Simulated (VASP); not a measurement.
# LaAlGe (I4_1md) in VASP: single point with PBEsol+D3(BJ)

Aim: the single point of LaAlGe with PBEsol+D3(BJ).

Everything below comes from runs of VASP 6.6.1. Logs are shortened: lines on timing, memory, paths and dates and some standing lists are left out, and cuts for length are marked.

### 1 The cell of the first run

It takes space group I4_1md (No. 109, tetragonal). Conventional cell: a = 4.336 Å, b = 4.336 Å, c = 14.828 Å, α = 90.00°, β = 90.00°, γ = 90.00°. Within 4.4 Å of La (site symmetry 2mm) lie 6 Ge at 3.28 to 3.31 Å and 6 Al at 3.30 Å and 8 La at 4.29 to 4.34 Å. Al (site symmetry 2mm) has 3 Ge at 2.47 to 2.50 Å and 6 La at 3.30 Å within 3.3 Å. Ge (site symmetry 2mm) has 3 Al at 2.47 to 2.50 Å and 6 La at 3.28 to 3.31 Å within 3.4 Å.

### 2 Single point, PBEsol+D3(BJ)

The input, INCAR:

```
SYSTEM = LaAlGe
  PREC = Accurate
  ENCUT = 500
  EDIFF = 1E-6
  ISMEAR = 0
  SIGMA = 0.1
  LREAL = .False.
  LASPH = .True.
  NELM = 200
  ALGO = Normal
  ISIF = 2
  LWAVE = .False.
  LCHARG = .False.
  GGA = PS
  IVDW = 12
  NBANDS = 37
  GGA_COMPAT = .False.
  LMAXMIX = 6
```

The input, KPOINTS:

```
Automatic mesh
0
Gamma
  6 6 6
  0 0 0
```

The input, POSCAR:

```
LaAlGe
1.0
   -2.1680000000      2.1680000000      7.4140000000
    2.1680000000     -2.1680000000      7.4140000000
    2.1680000000      2.1680000000     -7.4140000000
La Al Ge
2 2 2
Direct
    0.0000000000      0.0000000000      0.0000000000
    0.7500000000      0.2500000000      0.5000000000
    0.5823000000      0.5823000000      0.0000000000
    0.3323000000      0.8323000000      0.5000000000
    0.4160000000      0.4160000000      0.0000000000
    0.1660000000      0.6660000000      0.5000000000
```

Potentials or basis: VASP PAW PBE potentials, release 64 (La, Al, Ge_d).

Run with:

```
$ cat potpaw_PBE.64/La/POTCAR potpaw_PBE.64/Al/POTCAR potpaw_PBE.64/Ge_d/POTCAR > POTCAR
$ mpirun -np 1 vasp_std > vasp.out
```

OUTCAR:

```text
SYSTEM = LaAlGe
   PREC = Accurate
   ENCUT = 500
   EDIFF = 1E-6
   ISMEAR = 0
   LREAL = .False.
   LASPH = .True.
   NELM = 200
   ISIF = 2
   GGA = PS
   IVDW = 12
 IVDW          = 12

 ion  position               nearest neighbor table
   1  0.000  0.000  0.000-   6 3.28   6 3.28   4 3.30   4 3.30   3 3.30   3 3.30   3 3.30   3 3.30

   2  0.750  0.250  0.500-   5 3.28   5 3.28   3 3.30   3 3.30   4 3.30   4 3.30   4 3.30   4 3.30

   3  0.582  0.582  0.000-   5 2.47   6 2.50   6 2.50   2 3.30   2 3.30   1 3.30   1 3.30   1 3.30
                             1 3.30
   4  0.332  0.832  0.500-   6 2.47   5 2.50   5 2.50   1 3.30   1 3.30   2 3.30   2 3.30   2 3.30
                             2 3.30
   5  0.416  0.416  0.000-   3 2.47   4 2.50   4 2.50   2 3.28   2 3.28
   6  0.166  0.666  0.500-   4 2.47   3 2.50   3 2.50   1 3.28   1 3.28

  LATTYP: Found a body centered tetragonal cell.
 ALAT       =     4.3360000000
 C/A-ratio  =     3.4197416974

  Lattice vectors:

 A1 = (  -2.1680000000,   2.1680000000,   7.4140000000)
 A2 = (   2.1680000000,  -2.1680000000,   7.4140000000)
 A3 = (   2.1680000000,   2.1680000000,  -7.4140000000)

Analysis of symmetry for initial positions (statically):
=====================================================================
 Subroutine PRICEL returns:
 Original cell was already a primitive cell.

 Routine SETGRP: Setting up the symmetry group for a
 body centered tetragonal supercell.

 Subroutine GETGRP returns: Found  8 space group operations
 (whereof  4 operations were pure point group operations)
 out of a pool of 16 trial point group operations.

The static configuration has the point symmetry C_2v.
 The point group associated with its full space group is C_4v.

Analysis of symmetry for dynamics (positions and initial velocities):
=====================================================================
 Subroutine PRICEL returns:
 Original cell was already a primitive cell.

 Routine SETGRP: Setting up the symmetry group for a
 body centered tetragonal supercell.

 Subroutine GETGRP returns: Found  8 space group operations
 (whereof  4 operations were pure point group operations)
 out of a pool of 16 trial point group operations.

The dynamic configuration has the point symmetry C_2v.
 The point group associated with its full space group is C_4v.

 Subroutine INISYM returns: Found  8 space group operations
 (whereof  4 operations are pure point group operations),
 and found     1 'primitive' translations

----------------------------------------------------------------------------------------

                                     Primitive cell

  volume of cell :     139.3898

  direct lattice vectors                    reciprocal lattice vectors
    -2.168000000  2.168000000  7.414000000     0.000000000  0.230627306  0.067439978
     2.168000000 -2.168000000  7.414000000     0.230627306  0.000000000  0.067439978
     2.168000000  2.168000000 -7.414000000     0.230627306  0.230627306  0.000000000

  length of vectors
     8.022957310  8.022957310  8.022957310     0.240285466  0.240285466  0.326156264

  position of ions in fractional coordinates (direct lattice)
     0.000000000  0.000000000  0.000000000
     0.750000000  0.250000000  0.500000000
     0.582300000  0.582300000  0.000000000
     0.332300000  0.832300000  0.500000000
     0.416000000  0.416000000  0.000000000
     0.166000000  0.666000000  0.500000000

  ion indices of the primitive-cell ions
   primitive index   ion index
                 1           1
                 2           2
                 3           3
                 4           4
                 5           5
                 6           6

----------------------------------------------------------------------------------------

 KPOINTS: Automatic mesh

Automatic generation of k-mesh.
 Grid dimensions read from file:
 generate k-points for:    6    6    6

 Generating k-lattice:

  Cartesian coordinates                     Fractional coordinates (reciprocal lattice)
     0.000000000  0.038437884  0.011239996     0.166666667  0.000000000  0.000000000
     0.038437884  0.000000000  0.011239996     0.000000000  0.166666667  0.000000000
     0.038437884  0.038437884  0.000000000     0.000000000  0.000000000  0.166666667

  Length of vectors
     0.040047578  0.040047578  0.054359377

  Shift w.r.t. Gamma in fractional coordinates (k-lattice)
     0.000000000  0.000000000  0.000000000

 Subroutine IBZKPT returns following result:
 ===========================================

 Found     30 irreducible k-points:

 Following reciprocal coordinates:
            Coordinates               Weight
  0.000000  0.000000  0.000000      1.000000
  0.166667  0.000000 -0.000000      8.000000
  0.333333 -0.000000  0.000000      8.000000
  0.500000  0.000000  0.000000      4.000000
  0.166667  0.166667 -0.000000      8.000000
  0.333333  0.166667  0.000000     16.000000
[... 16 lines left out ...]
 -0.333333 -0.333333  0.166667      8.000000
 -0.166667 -0.333333  0.166667      8.000000
 [... further k-points ...]
   k-points           NKPTS =     30   k-points in BZ     NKDIM =     30   number of bands    NBANDS=     37
   number of dos      NEDOS =    301   number of ions     NIONS =      6
   total plane-waves  NPLWV = 216000
   dimension x,y,z NGX =    60 NGY =   60 NGZ =   60
   dimension x,y,z NGXF=   120 NGYF=  120 NGZF=  120
   ions per type =               2   2   2
   NGX,Y,Z   is equivalent  to a cutoff of  12.43, 12.43, 12.43 a.u.
   NGXF,Y,Z  is equivalent  to a cutoff of  24.87, 24.87, 24.87 a.u.
 SYSTEM =  LaAlGe
   PREC   = accura    normal or accurate (medium, high low for compatibility)
   ISTART =      0    job   : 0-new  1-cont  2-samecut
   ICHARG =      2    charge: 1-file 2-atom 10-const
   ISPIN  =      1    spin polarized calculation?
   LNONCOLLINEAR =      F non collinear calculations
   LSORBIT =      F    spin-orbit coupling
   LASPH  =      T    aspherical Exc in radial PAW
   ENCUT  =  500.0 eV  36.75 Ry    6.06 a.u.  14.63 14.63 14.63*2*pi/ulx,y,z
   NELM   =    200;   NELMIN=  2; NELMDL= -5     # of ELM steps
   EDIFF  = 0.1E-05   stopping-criterion for ELM
   LREAL  =      F    real-space projection
   EDIFFG = 0.1E-04   stopping-criterion for IOM
   NSW    =      0    number of steps for IOM
   IBRION =     -1    ionic relax: 0-MD 1-quasi-New 2-CG
   NFREE  =      0    steps in history (QN), initial steepest desc. (CG)
   ISIF   =      2    stress and relaxation
   ISYM   =      2    0-nonsym 1-usesym 2-fastsym
   POTIM  = 0.5000    time-step for ionic-motion
   TEBEG  =    0.0;   TEEND  =   0.0 temperature during run
   PSTRESS=    0.0 pullay stress
   NELECT =      56.0000    total number of electrons
   NUPDOWN=      -1.0000    fix difference up-down
   EMIN   =  10.00;   EMAX   =-10.00  energy-range for DOS
   EFERMI =   0.00;   METHOD = LEGACY
   ISMEAR =     0;   SIGMA  =   0.10  broadening in eV -4-tet -1-fermi 0-gaus
   EFERMI_NEDOS =   21; number of points for ismear=-14 and -15
   IALGO  =     38    algorithm
   IMIX   =      4    mixing-type and parameters
     AMIX     =   0.40;   BMIX     =  1.00
     AMIX_MAG =   1.60;   BMIX_MAG =  1.00
  volume/ion in A,a.u.               =      23.23       156.77
  Fermi-wavevector in a.u.,A,eV,Ry     =   1.207982  2.282755 19.853900  1.459221
  Thomas-Fermi vector in A             =   2.343603
   LORBIT       =      0    0 simple, 1 ext, 2 COOP (PROOUT), +10 PAW based schemes
   GGA     = PS    functional components
   LHFCALC =     F    Hartree Fock is set to
   AEXX    =    0.0000 exact exchange contribution
   IVDW    =    12    specifies the selected vdW correction
   LEPSILON=     F    determine dielectric tensor
   LRPA    =     F    only Hartree local field effects (RPA)
 non-spin polarized calculation
 Gauss-broadening in eV      SIGMA  =   0.10
  energy-cutoff  :      500.00
  volume of cell :      139.39
 maximum number of plane-waves:      3570
 NGX is ok and might be reduce to    60
   NGX = 29   NGY = 29   NGZ = 29

 number of electron      56.0000001 magnetization

 Free energy of the ion-electron system (eV)
  ---------------------------------------------------
  ext. energy  EPLUGINS =         0.00000000
  ---------------------------------------------------
  free energy    TOTEN  =       -33.16262389 eV

  energy without entropy =      -33.15523145  energy(sigma->0) =      -33.15892767

 E-fermi :   7.7080     XC(G=0): -10.3992

 val. band max:        7.7024515947   @ k =  -0.1667   0.3333   0.1667
 cond. band min:       7.7753506619   @ k =  -0.3333   0.3333   0.3333
 fundamental gap:      0.0728990671
 Fermi energy:         7.7080427327

 k-point     1 :       0.0000    0.0000    0.0000
  band No.  band energies     occupation
      1     -24.8731      2.00000
      2     -24.8447      2.00000
      3     -16.6103      2.00000
      4     -16.6089      2.00000
      5     -16.6046      2.00000
      6     -16.6046      2.00000
[... 29 lines left out ...]
     36       9.6635      0.00000
     37       9.7113      0.00000

 k-point     2 :       0.1667    0.0000   -0.0000
  band No.  band energies     occupation
      1     -24.8682      2.00000
      2     -24.8429      2.00000
      3     -16.6101      2.00000
      4     -16.6086      2.00000
      5     -16.6046      2.00000
      6     -16.6045      2.00000
[... 29 lines left out ...]
     36       9.5850      0.00000
     37       9.9094      0.00000

 k-point     3 :       0.3333   -0.0000    0.0000
  band No.  band energies     occupation
      1     -24.8579      2.00000
      2     -24.8398      2.00000
      3     -16.6101      2.00000
      4     -16.6075      2.00000
      5     -16.6047      2.00000
      6     -16.6043      2.00000
[... 29 lines left out ...]
     36       9.7758      0.00000
     37       9.9163      0.00000

 k-point     4 :       0.5000    0.0000    0.0000
  band No.  band energies     occupation
      1     -24.8522      2.00000
      2     -24.8389      2.00000
      3     -16.6102      2.00000
      4     -16.6068      2.00000
      5     -16.6049      2.00000
      6     -16.6042      2.00000
[... 29 lines left out ...]
     36       9.8703      0.00000
     37       9.9203      0.00000
[... 683 lines left out ...]
      1     -24.8547      2.00000
      2     -24.8430      2.00000
      3     -16.6100      2.00000
      4     -16.6075      2.00000
      5     -16.6048      2.00000
      6     -16.6043      2.00000
[... 29 lines left out ...]
     36       9.7551      0.00000
     37       9.8721      0.00000

 k-point    23 :      -0.3333   -0.3333    0.1667
  band No.  band energies     occupation
      1     -24.8583      2.00000
      2     -24.8462      2.00000
      3     -16.6093      2.00000
      4     -16.6088      2.00000
      5     -16.6047      2.00000
      6     -16.6046      2.00000
[... 29 lines left out ...]
     36       9.7242      0.00000
     37       9.7653      0.00000

 k-point    24 :      -0.1667   -0.3333    0.1667
  band No.  band energies     occupation
      1     -24.8649      2.00000
      2     -24.8463      2.00000
      3     -16.6099      2.00000
      4     -16.6087      2.00000
      5     -16.6046      2.00000
      6     -16.6045      2.00000
[... 29 lines left out ...]
     36       9.6742      0.00000
     37       9.8457      0.00000

 [... further k-points ...]

------------------------ aborting loop because EDIFF is reached ----------------------------------------

 Edisp (eV)   -2.38621

 E8    (eV) :    -1.7268

  FORCE on cell =-STRESS in cart. coord.  units (eV):
  Direction    XX          YY          ZZ          XY          YZ          ZX
  --------------------------------------------------------------------------------------
  -------------------------------------------------------------------------------------
  Total      -3.62886    -3.62886    -4.00119     0.00000     0.00000     0.00000
  in kB     -41.71091   -41.71091   -45.99057     0.00000     0.00000     0.00000
  external pressure =      -43.14 kB  Pullay stress =        0.00 kB

 VOLUME and BASIS-vectors are now :
 -----------------------------------------------------------------------------
  energy-cutoff  :      500.00
  volume of cell :      139.39
      direct lattice vectors                 reciprocal lattice vectors
    -2.168000000  2.168000000  7.414000000     0.000000000  0.230627306  0.067439978
     2.168000000 -2.168000000  7.414000000     0.230627306  0.000000000  0.067439978
     2.168000000  2.168000000 -7.414000000     0.230627306  0.230627306  0.000000000

 POSITION                                       TOTAL-FORCE (eV/Angst)
 -----------------------------------------------------------------------------------
      0.00000      0.00000      0.00000        -0.000000      0.000000     -0.073170
      0.00000      2.16800      3.70700         0.000000     -0.000000     -0.073170
      0.00000      0.00000      8.63434         0.000000     -0.000000      0.079912
      2.16800     -0.00000      4.92734        -0.000000      0.000000      0.079912
      0.00000      0.00000      6.16845        -0.000000      0.000000     -0.006742
      2.16800      0.00000      2.46145         0.000000     -0.000000     -0.006742
 -----------------------------------------------------------------------------------
    total drift:                               -0.000003     -0.000003      0.000250

  FREE ENERGIE OF THE ION-ELECTRON SYSTEM (eV)
  ---------------------------------------------------
  free  energy   TOTEN  =       -35.5488295729 eV

  energy  without entropy=      -35.5414371293  energy(sigma->0) =      -35.54513335
```

Run time: 5.4 min. Hardware: 1 thread of Intel Xeon (Emerald Rapids), shared host; peak memory 0.6 GiB.

Results:

```
Free energy                : -35.5488 eV
Pressure                   : -4.3 GPa
Largest force              : 0.080 eV/Å
Band gap on the k mesh     : zero (filled and empty bands touch)
Dispersion energy per atom : -0.398 eV
```

Forces in eV/Å, atoms in the order of the input:
```
La   0.000  0.000 -0.073
La   0.000  0.000 -0.073
Al   0.000  0.000  0.080
Al   0.000  0.000  0.080
Ge   0.000  0.000 -0.007
Ge   0.000  0.000 -0.007
```

Caveat: the cell stands under tension; the PAW data sets were made with another functional, which shifts forces and pressure a little; spin-orbit coupling is left out, which moves the levels of the heavy elements.

The gap in the log of VASP goes by the Fermi energy; the results here count the filled bands.